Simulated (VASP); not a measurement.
# B4Ir4Pd3 (a cell with a defect) in VASP: a series of runs

Runs on B4Ir4Pd3 (a cell with a defect). Level: PBE. Tasks: single point.

Program: VASP 6.6.1. These are calculated values, not measurements. Logs are shortened: lines on timing, memory, paths and dates and some standing lists are left out, and cuts for length are marked.

## Step 1: The crystal as given

The cell holds a defect, 11 atoms: a = 5.544 Å, b = 5.544 Å, c = 6.105 Å, α = 109.24°, β = 109.24°, γ = 105.90°.

## Step 2: Single point, PBE

Input file INCAR:

```
SYSTEM = B4Ir4Pd3
PREC     = Accurate       ! precision mode
ENCUT    = 520            ! plane-wave cutoff, eV
EDIFF    = 1E-6           ! SCF threshold, eV
ISMEAR   = -1             ! smearing method
SIGMA    = 0.1            ! smearing width, eV
LREAL    = .False.        ! projectors in reciprocal space
LASPH    = .True.         ! aspherical terms in the spheres
NELM     = 100            ! most SCF steps
ALGO     = Normal         ! electronic algorithm
ISIF     = 2              ! what is computed and relaxed
LWAVE    = .False.        ! write WAVECAR
LCHARG   = .False.        ! write CHGCAR
GGA      = PE             ! functional
NBANDS   = 50             ! bands
```

Input file KPOINTS:

```
Automatic mesh
0
Gamma
  3 3 3
  0 0 0
```

Input file POSCAR:

```
B4Ir4Pd3
1.0
    0.0000000000      4.4244870000      3.3399300000
    0.0000000000     -4.4244870000      3.3399300000
    5.1105330000      0.0000000000     -3.3399300000
B Pd Ir
4 3 4
Direct
    0.7021767694      0.3197652039      0.9727738770
    0.3419280008      0.7212248549      0.0239951488
    0.4664225952      0.5945592583      0.5239801798
    0.0577198815      0.9472399547      0.4805862715
    0.8669535376      0.5324668502      0.7292255035
    0.8131368167      0.1364710247      0.2661710628
    0.9008475738      0.0572525988      0.7882085880
    0.6459035074      0.6185457595      0.2661861297
    0.3521799521      0.3838355994      0.7294845763
    0.1358178006      0.6206703949      0.2382258367
    0.3741141488      0.9036998386      0.7694518360
```

Potentials or basis: VASP PAW PBE potentials, release 64 (B, Pd, Ir).

On the command line:

```
> cat potpaw_PBE.64/B/POTCAR potpaw_PBE.64/Pd/POTCAR potpaw_PBE.64/Ir/POTCAR > POTCAR
> mpirun -np 1 vasp_std > vasp.out
```

OUTCAR:

```text
SYSTEM = B4Ir4Pd3
   PREC = Accurate
   ENCUT = 520
   EDIFF = 1E-6
   ISMEAR = -1
   LREAL = .False.
   LASPH = .True.
   NELM = 100
   ISIF = 2
   GGA = PE

 ion  position               nearest neighbor table
   1  0.702  0.320  0.973-  11 2.12  10 2.15   8 2.18   9 2.22   7 2.28   6 2.33   5 2.43
   2  0.342  0.721  0.024-  10 2.11  11 2.14   9 2.15   8 2.19   5 2.32   6 2.49
   3  0.466  0.595  0.524-   9 2.10   8 2.14  10 2.15  11 2.18   5 2.34   7 2.51
   4  0.058  0.947  0.481-   8 2.10   9 2.15  11 2.17  10 2.18   6 2.27   7 2.30
   5  0.867  0.532  0.729-   2 2.32   3 2.34   1 2.43   9 2.75   7 2.76  10 2.77   6 2.81   7 2.82
                            11 2.87   8 2.94   9 3.02
   6  0.813  0.136  0.266-   4 2.27   1 2.33   2 2.49  11 2.76   8 2.76   5 2.81  10 2.88   9 2.90
                             7 3.03   8 3.06   7 3.26
   7  0.901  0.057  0.788-   1 2.28   4 2.30   3 2.51   5 2.76  11 2.76   5 2.82   8 2.85   9 2.86
                            10 2.96  11 3.00   6 3.03   6 3.26
   8  0.646  0.619  0.266-   4 2.10   3 2.14   1 2.18   2 2.19   9 2.76   6 2.76  10 2.77  10 2.78
                             7 2.85   5 2.94   6 3.06
   9  0.352  0.384  0.729-   3 2.10   4 2.15   2 2.15   1 2.22   5 2.75   8 2.76  11 2.78  11 2.78
                             7 2.86   6 2.90   5 3.02
  10  0.136  0.621  0.238-   2 2.11   3 2.15   1 2.15   4 2.18  11 2.72   5 2.77   8 2.77   8 2.78
                             6 2.88   7 2.96
  11  0.374  0.904  0.769-   1 2.12   2 2.14   4 2.17   3 2.18  10 2.72   7 2.76   6 2.76   9 2.78
                             9 2.78   5 2.87   7 3.00

  LATTYP: Found a face centered orthorhombic cell.
 ALAT       =     6.6798600000
 B/A-ratio  =     1.3247244703
 C/A-ratio  =     1.5301317692

  Lattice vectors:

 A1 = (   5.1105330000,  -4.4244870000,   0.0000000000)
 A2 = (   5.1105330000,   0.0000000000,   3.3399300000)
 A3 = (   0.0000000000,  -4.4244870000,   3.3399300000)

Analysis of symmetry for initial positions (statically):
=====================================================================
 Subroutine PRICEL returns:
 Original cell was already a primitive cell.

 Routine SETGRP: Setting up the symmetry group for a
 face centered orthorhombic supercell.

 Subroutine GETGRP returns: Found  1 space group operations
 (whereof  1 operations were pure point group operations)
 out of a pool of  8 trial point group operations.

The static configuration has the point symmetry C_1 .

Analysis of symmetry for dynamics (positions and initial velocities):
=====================================================================
 Subroutine PRICEL returns:
 Original cell was already a primitive cell.

 Routine SETGRP: Setting up the symmetry group for a
 face centered orthorhombic supercell.

 Subroutine GETGRP returns: Found  1 space group operations
 (whereof  1 operations were pure point group operations)
 out of a pool of  8 trial point group operations.

The dynamic configuration has the point symmetry C_1 .

 Subroutine INISYM returns: Found  1 space group operations
 (whereof  1 operations are pure point group operations),
 and found     1 'primitive' translations

----------------------------------------------------------------------------------------

                                     Primitive cell

  volume of cell :     151.0416

  direct lattice vectors                    reciprocal lattice vectors
     0.000000000  4.424487000  3.339930000     0.097837153  0.113007451  0.149703736
     0.000000000 -4.424487000  3.339930000     0.097837153 -0.113007451  0.149703736
     5.110533000  0.000000000 -3.339930000     0.195674306  0.000000000  0.000000000

  length of vectors
     5.543574444  5.543574444  6.105135539     0.211551415  0.211551415  0.195674306

  position of ions in fractional coordinates (direct lattice)
     0.702176769  0.319765204  0.972773877
     0.341928001  0.721224855  0.023995149
     0.466422595  0.594559258  0.523980180
     0.057719881  0.947239955  0.480586272
     0.866953538  0.532466850  0.729225503
     0.813136817  0.136471025  0.266171063
     0.900847574  0.057252599  0.788208588
     0.645903507  0.618545760  0.266186130
     0.352179952  0.383835599  0.729484576
     0.135817801  0.620670395  0.238225837
     0.374114149  0.903699839  0.769451836

  ion indices of the primitive-cell ions
   primitive index   ion index
                 1           1
                 2           2
                 3           3
                 4           4
                 5           5
                 6           6
                 7           7
                 8           8
                 9           9
                10          10
                11          11

----------------------------------------------------------------------------------------

 KPOINTS: Automatic mesh

Automatic generation of k-mesh.
 Grid dimensions read from file:
 generate k-points for:    3    3    3

 Generating k-lattice:

  Cartesian coordinates                     Fractional coordinates (reciprocal lattice)
     0.032612384  0.037669150  0.049901245     0.333333333  0.000000000 -0.000000000
     0.032612384 -0.037669150  0.049901245     0.000000000  0.333333333 -0.000000000
     0.065224769  0.000000000  0.000000000     0.000000000  0.000000000  0.333333333

  Length of vectors
     0.070517138  0.070517138  0.065224769

  Shift w.r.t. Gamma in fractional coordinates (k-lattice)
     0.000000000  0.000000000  0.000000000

 Subroutine IBZKPT returns following result:
 ===========================================

 Found     14 irreducible k-points:

 Following reciprocal coordinates:
            Coordinates               Weight
  0.000000  0.000000  0.000000      1.000000
  0.333333  0.000000 -0.000000      2.000000
  0.000000  0.333333 -0.333333      2.000000
  0.000000 -0.333333  0.000000      2.000000
 -0.333333  0.000000  0.333333      2.000000
  0.333333  0.333333 -0.000000      2.000000
  0.333333  0.333333  0.333333      2.000000
 -0.333333  0.333333  0.000000      2.000000
  0.000000  0.000000  0.333333      2.000000
  0.333333  0.000000  0.333333      2.000000
  0.000000  0.333333  0.333333      2.000000
 -0.333333  0.333333  0.333333      2.000000
 -0.333333  0.333333 -0.333333      2.000000
 -0.333333 -0.333333  0.333333      2.000000
   k-points           NKPTS =     14   k-points in BZ     NKDIM =     14   number of bands    NBANDS=     50
   number of dos      NEDOS =    301   number of ions     NIONS =     11
   total plane-waves  NPLWV =  84672
   dimension x,y,z NGX =    42 NGY =   42 NGZ =   48
   dimension x,y,z NGXF=    84 NGYF=   84 NGZF=   96
   ions per type =               4   3   4
   NGX,Y,Z   is equivalent  to a cutoff of  12.60, 12.60, 13.07 a.u.
   NGXF,Y,Z  is equivalent  to a cutoff of  25.19, 25.19, 26.14 a.u.
 SYSTEM =  B4Ir4Pd3
   PREC   = accura    normal or accurate (medium, high low for compatibility)
   ISTART =      0    job   : 0-new  1-cont  2-samecut
   ICHARG =      2    charge: 1-file 2-atom 10-const
   ISPIN  =      1    spin polarized calculation?
   LNONCOLLINEAR =      F non collinear calculations
   LSORBIT =      F    spin-orbit coupling
   LASPH  =      T    aspherical Exc in radial PAW
   ENCUT  =  520.0 eV  38.22 Ry    6.18 a.u.  10.31 10.31 11.35*2*pi/ulx,y,z
   NELM   =    100;   NELMIN=  2; NELMDL= -5     # of ELM steps
   EDIFF  = 0.1E-05   stopping-criterion for ELM
   LREAL  =      F    real-space projection
   EDIFFG = 0.1E-04   stopping-criterion for IOM
   NSW    =      0    number of steps for IOM
   IBRION =     -1    ionic relax: 0-MD 1-quasi-New 2-CG
   NFREE  =      0    steps in history (QN), initial steepest desc. (CG)
   ISIF   =      2    stress and relaxation
   ISYM   =      2    0-nonsym 1-usesym 2-fastsym
   POTIM  = 0.5000    time-step for ionic-motion
   TEBEG  =    0.0;   TEEND  =   0.0 temperature during run
   PSTRESS=    0.0 pullay stress
   NELECT =      78.0000    total number of electrons
   NUPDOWN=      -1.0000    fix difference up-down
   EMIN   =  10.00;   EMAX   =-10.00  energy-range for DOS
   EFERMI =   0.00;   METHOD = LEGACY
   ISMEAR =    -1;   SIGMA  =   0.10  broadening in eV -4-tet -1-fermi 0-gaus
   EFERMI_NEDOS =   21; number of points for ismear=-14 and -15
   IALGO  =     38    algorithm
   IMIX   =      4    mixing-type and parameters
     AMIX     =   0.40;   BMIX     =  1.00
     AMIX_MAG =   1.60;   BMIX_MAG =  1.00
  volume/ion in A,a.u.               =      13.73        92.66
  Fermi-wavevector in a.u.,A,eV,Ry     =   1.313432  2.482026 23.471454  1.725103
  Thomas-Fermi vector in A             =   2.443755
   LORBIT       =      0    0 simple, 1 ext, 2 COOP (PROOUT), +10 PAW based schemes
   GGA     = PE    functional components
[... 5 lines left out ...]
 non-spin polarized calculation
  energy-cutoff  :      520.00
  volume of cell :      151.04
 maximum number of plane-waves:      4079
 NGX is ok and might be reduce to    42
   NGX = 21   NGY = 21   NGZ = 23

 number of electron      78.0000004 magnetization

 Free energy of the ion-electron system (eV)
  ---------------------------------------------------
  ext. energy  EPLUGINS =         0.00000000
  ---------------------------------------------------
  free energy    TOTEN  =       -80.18664008 eV

  energy without entropy =      -80.03730947  energy(sigma->0) =      -80.11197477

 E-fermi :   7.1060     XC(G=0): -12.1517

 val. band max:        7.0608069237   @ k =   0.0000   0.0000   0.3333
 cond. band min:       7.1314876190   @ k =   0.0000   0.3333  -0.3333
 fundamental gap:      0.0706806953
 Fermi energy:         7.1059631497

 k-point     1 :       0.0000    0.0000    0.0000
  band No.  band energies     occupation
      1      -3.7642      2.00000
      2      -1.1963      2.00000
      3      -0.8356      2.00000
      4      -0.6360      2.00000
      5      -0.2929      2.00000
      6       1.3138      2.00000
[... 42 lines left out ...]
     49      11.4037      0.00000
     50      12.7216      0.00000
[... 687 lines left out ...]
     49      12.1395      0.00000
     50      12.5243      0.00000

------------------------ aborting loop because EDIFF is reached ----------------------------------------

  FORCE on cell =-STRESS in cart. coord.  units (eV):
  Direction    XX          YY          ZZ          XY          YZ          ZX
  --------------------------------------------------------------------------------------
  -------------------------------------------------------------------------------------
  Total       -3.9290213     -6.0642619     -5.5916635     -0.6777340      0.3208517     -0.1493801
  in kB      -41.6771949    -64.3268152    -59.3137158     -7.1890807      3.4034424     -1.5845534
  external PRESSURE =     -55.1059086 kB  Pullay stress =       0.0000000 kB

 VOLUME and BASIS-vectors are now :
 -----------------------------------------------------------------------------
  energy-cutoff  :      520.00
  volume of cell :      151.04
      direct lattice vectors                 reciprocal lattice vectors
     0.000000000  4.424487000  3.339930000     0.097837153  0.113007451  0.149703736
     0.000000000 -4.424487000  3.339930000     0.097837153 -0.113007451  0.149703736
     5.110533000  0.000000000 -3.339930000     0.195674306  0.000000000  0.000000000

 POSITION                                       TOTAL-FORCE (eV/Angst)
 -----------------------------------------------------------------------------------
      4.97139      1.69198      0.16422        -0.016168      0.019440      0.024820
      0.12263     -1.67819      3.47071         0.012720     -0.030369      0.024065
      2.67782     -0.56694      1.79355         0.003441      0.026256      0.019167
      2.45605     -3.93567      1.75137         0.006477     -0.019854      0.017186
      3.72673      1.47993      2.23840        -0.004914      0.000078     -0.006853
      1.36028      2.99390      2.28263         0.005753      0.002155     -0.001818
      4.02817      3.73248      0.56743        -0.008338      0.001886     -0.000215
      1.36035      0.12104      3.33413         0.004366      0.005225     -0.027353
      3.72806     -0.14006      0.02181        -0.010417      0.002273     -0.025295
      1.21746     -2.14522      1.73096        -0.007343     -0.001985     -0.015217
      3.93231     -2.34314      1.69789         0.014424     -0.005104     -0.008488
 -----------------------------------------------------------------------------------
    total drift:                               -0.000056      0.000166     -0.000386

  FREE ENERGIE OF THE ION-ELECTRON SYSTEM (eV)
  ---------------------------------------------------
  free  energy   TOTEN  =       -80.1866400785 eV

  energy  without entropy=      -80.0373094692  energy(sigma->0) =      -80.11197477
```

Run time: 2.8 min. Hardware: 1 thread of Intel Xeon Platinum 8488C (Sapphire Rapids), shared host; peak memory 0.32 GiB.

Results:

* Free energy: -80.1866 eV
* Pressure: -5.5 GPa
* Largest force: 0.041 eV/Å
* Band gap on the k mesh: none (metal or under the smearing width)

Forces on the atoms (eV/Å):
```
B   -0.016  0.019  0.025
B    0.013 -0.030  0.024
B    0.003  0.026  0.019
B    0.006 -0.020  0.017
Pd  -0.005  0.000 -0.007
Pd   0.006  0.002 -0.002
Pd  -0.008  0.002  0.000
Ir   0.004  0.005 -0.027
Ir  -0.010  0.002 -0.025
Ir  -0.007 -0.002 -0.015
Ir   0.014 -0.005 -0.008
```

Levels at points of the mesh, in eV from the Fermi level:
```
           k point  band 36  band 37  band 38  band 39  band 40  band 41  band 42  band 43
(0.00, 0.00, 0.00)    -0.69    -0.56    -0.52    -0.06     0.27     0.74     1.52     1.61
```

Caveat: the k mesh is coarse (spacing up to 0.44 Å⁻¹), so the values aren't converged. The run has no spin-orbit coupling, so splittings on Ir are missing.

## Step 3: Single point, PBE

Input file INCAR:

```
SYSTEM = B4Ir4Pd3
ALGO = Fast
EDIFF = 1E-6
ENCUT = 520
GGA = PE
ISIF = 2
ISMEAR = -1
LASPH = .True.
LCHARG = .True.
LELF = .True.
LREAL = .False.
LVHAR = .True.
LWAVE = .False.
NBANDS = 50
NELM = 80
PREC = Accurate
SIGMA = 0.1
```

Input file KPOINTS:

```
k-points
0
Gamma
  3 3 3
  0 0 0
```

Input file POSCAR:

```
B4Ir4Pd3
1.0
    0.0000000000      4.4244870000      3.3399300000
    0.0000000000     -4.4244870000      3.3399300000
    5.1105330000      0.0000000000     -3.3399300000
B Pd Ir
4 3 4
Direct
    0.7109268808      0.3260689300      0.9747100743
    0.3458473539      0.7257167037      0.0224426689
    0.4404516304      0.5665806031      0.5026207638
    0.0536343640      0.9463505139      0.5031475191
    0.8670438554      0.5276300431      0.7259107807
    0.8144349145      0.1369866589      0.2713767820
    0.9661594499      0.0800610164      0.8544269257
    0.6427723428      0.6189736516      0.2703755166
    0.3554494141      0.3799620864      0.7304308572
    0.1359538545      0.6338603915      0.2399387696
    0.3923842317      0.9039034203      0.7707871175
```

Potentials or basis: VASP PAW PBE potentials, release 64 (B, Pd, Ir).

On the command line:

```
> cat potpaw_PBE.64/B/POTCAR potpaw_PBE.64/Pd/POTCAR potpaw_PBE.64/Ir/POTCAR > POTCAR
> mpirun -np 1 vasp_std > vasp.out
```

It took 3 min on 1 thread of Intel Xeon Platinum 8488C (Sapphire Rapids), shared host; peak memory 0.33 GiB.

Results (log left out):

```yaml
Free_energy: -79.9783 eV
Pressure: -6.5 GPa
Largest_force: 0.734 eV/Å
Band_gap_on_the_k_mesh: none (metal or under the smearing width)
```

Forces on the atoms (eV/Å):
```
B    0.025  0.035 -0.010
B    0.093  0.031 -0.025
B    0.164  0.043  0.100
B   -0.050  0.009  0.111
Pd   0.074  0.065 -0.004
Pd   0.033  0.068  0.045
Pd  -0.617 -0.380 -0.114
Ir   0.082  0.060 -0.003
Ir   0.056  0.032  0.008
Ir   0.057  0.075 -0.047
Ir   0.084 -0.038 -0.060
```

Stress tensor (GPa, compression positive):
```
-4.31 -0.93 -0.32
-0.93 -7.84 -0.30
-0.32 -0.30 -7.23
```

Levels at points of the mesh, in eV from the Fermi level:
```tsv
k point	band 37	band 38	band 39	band 40	band 41	band 42
(0.00, 0.00, 0.00)	-0.49	-0.39	-0.17	0.37	0.59	1.48
```

Caveat: the k mesh is coarse (spacing up to 0.44 Å⁻¹), so the values aren't converged. The run has no spin-orbit coupling, so splittings on Ir are missing.
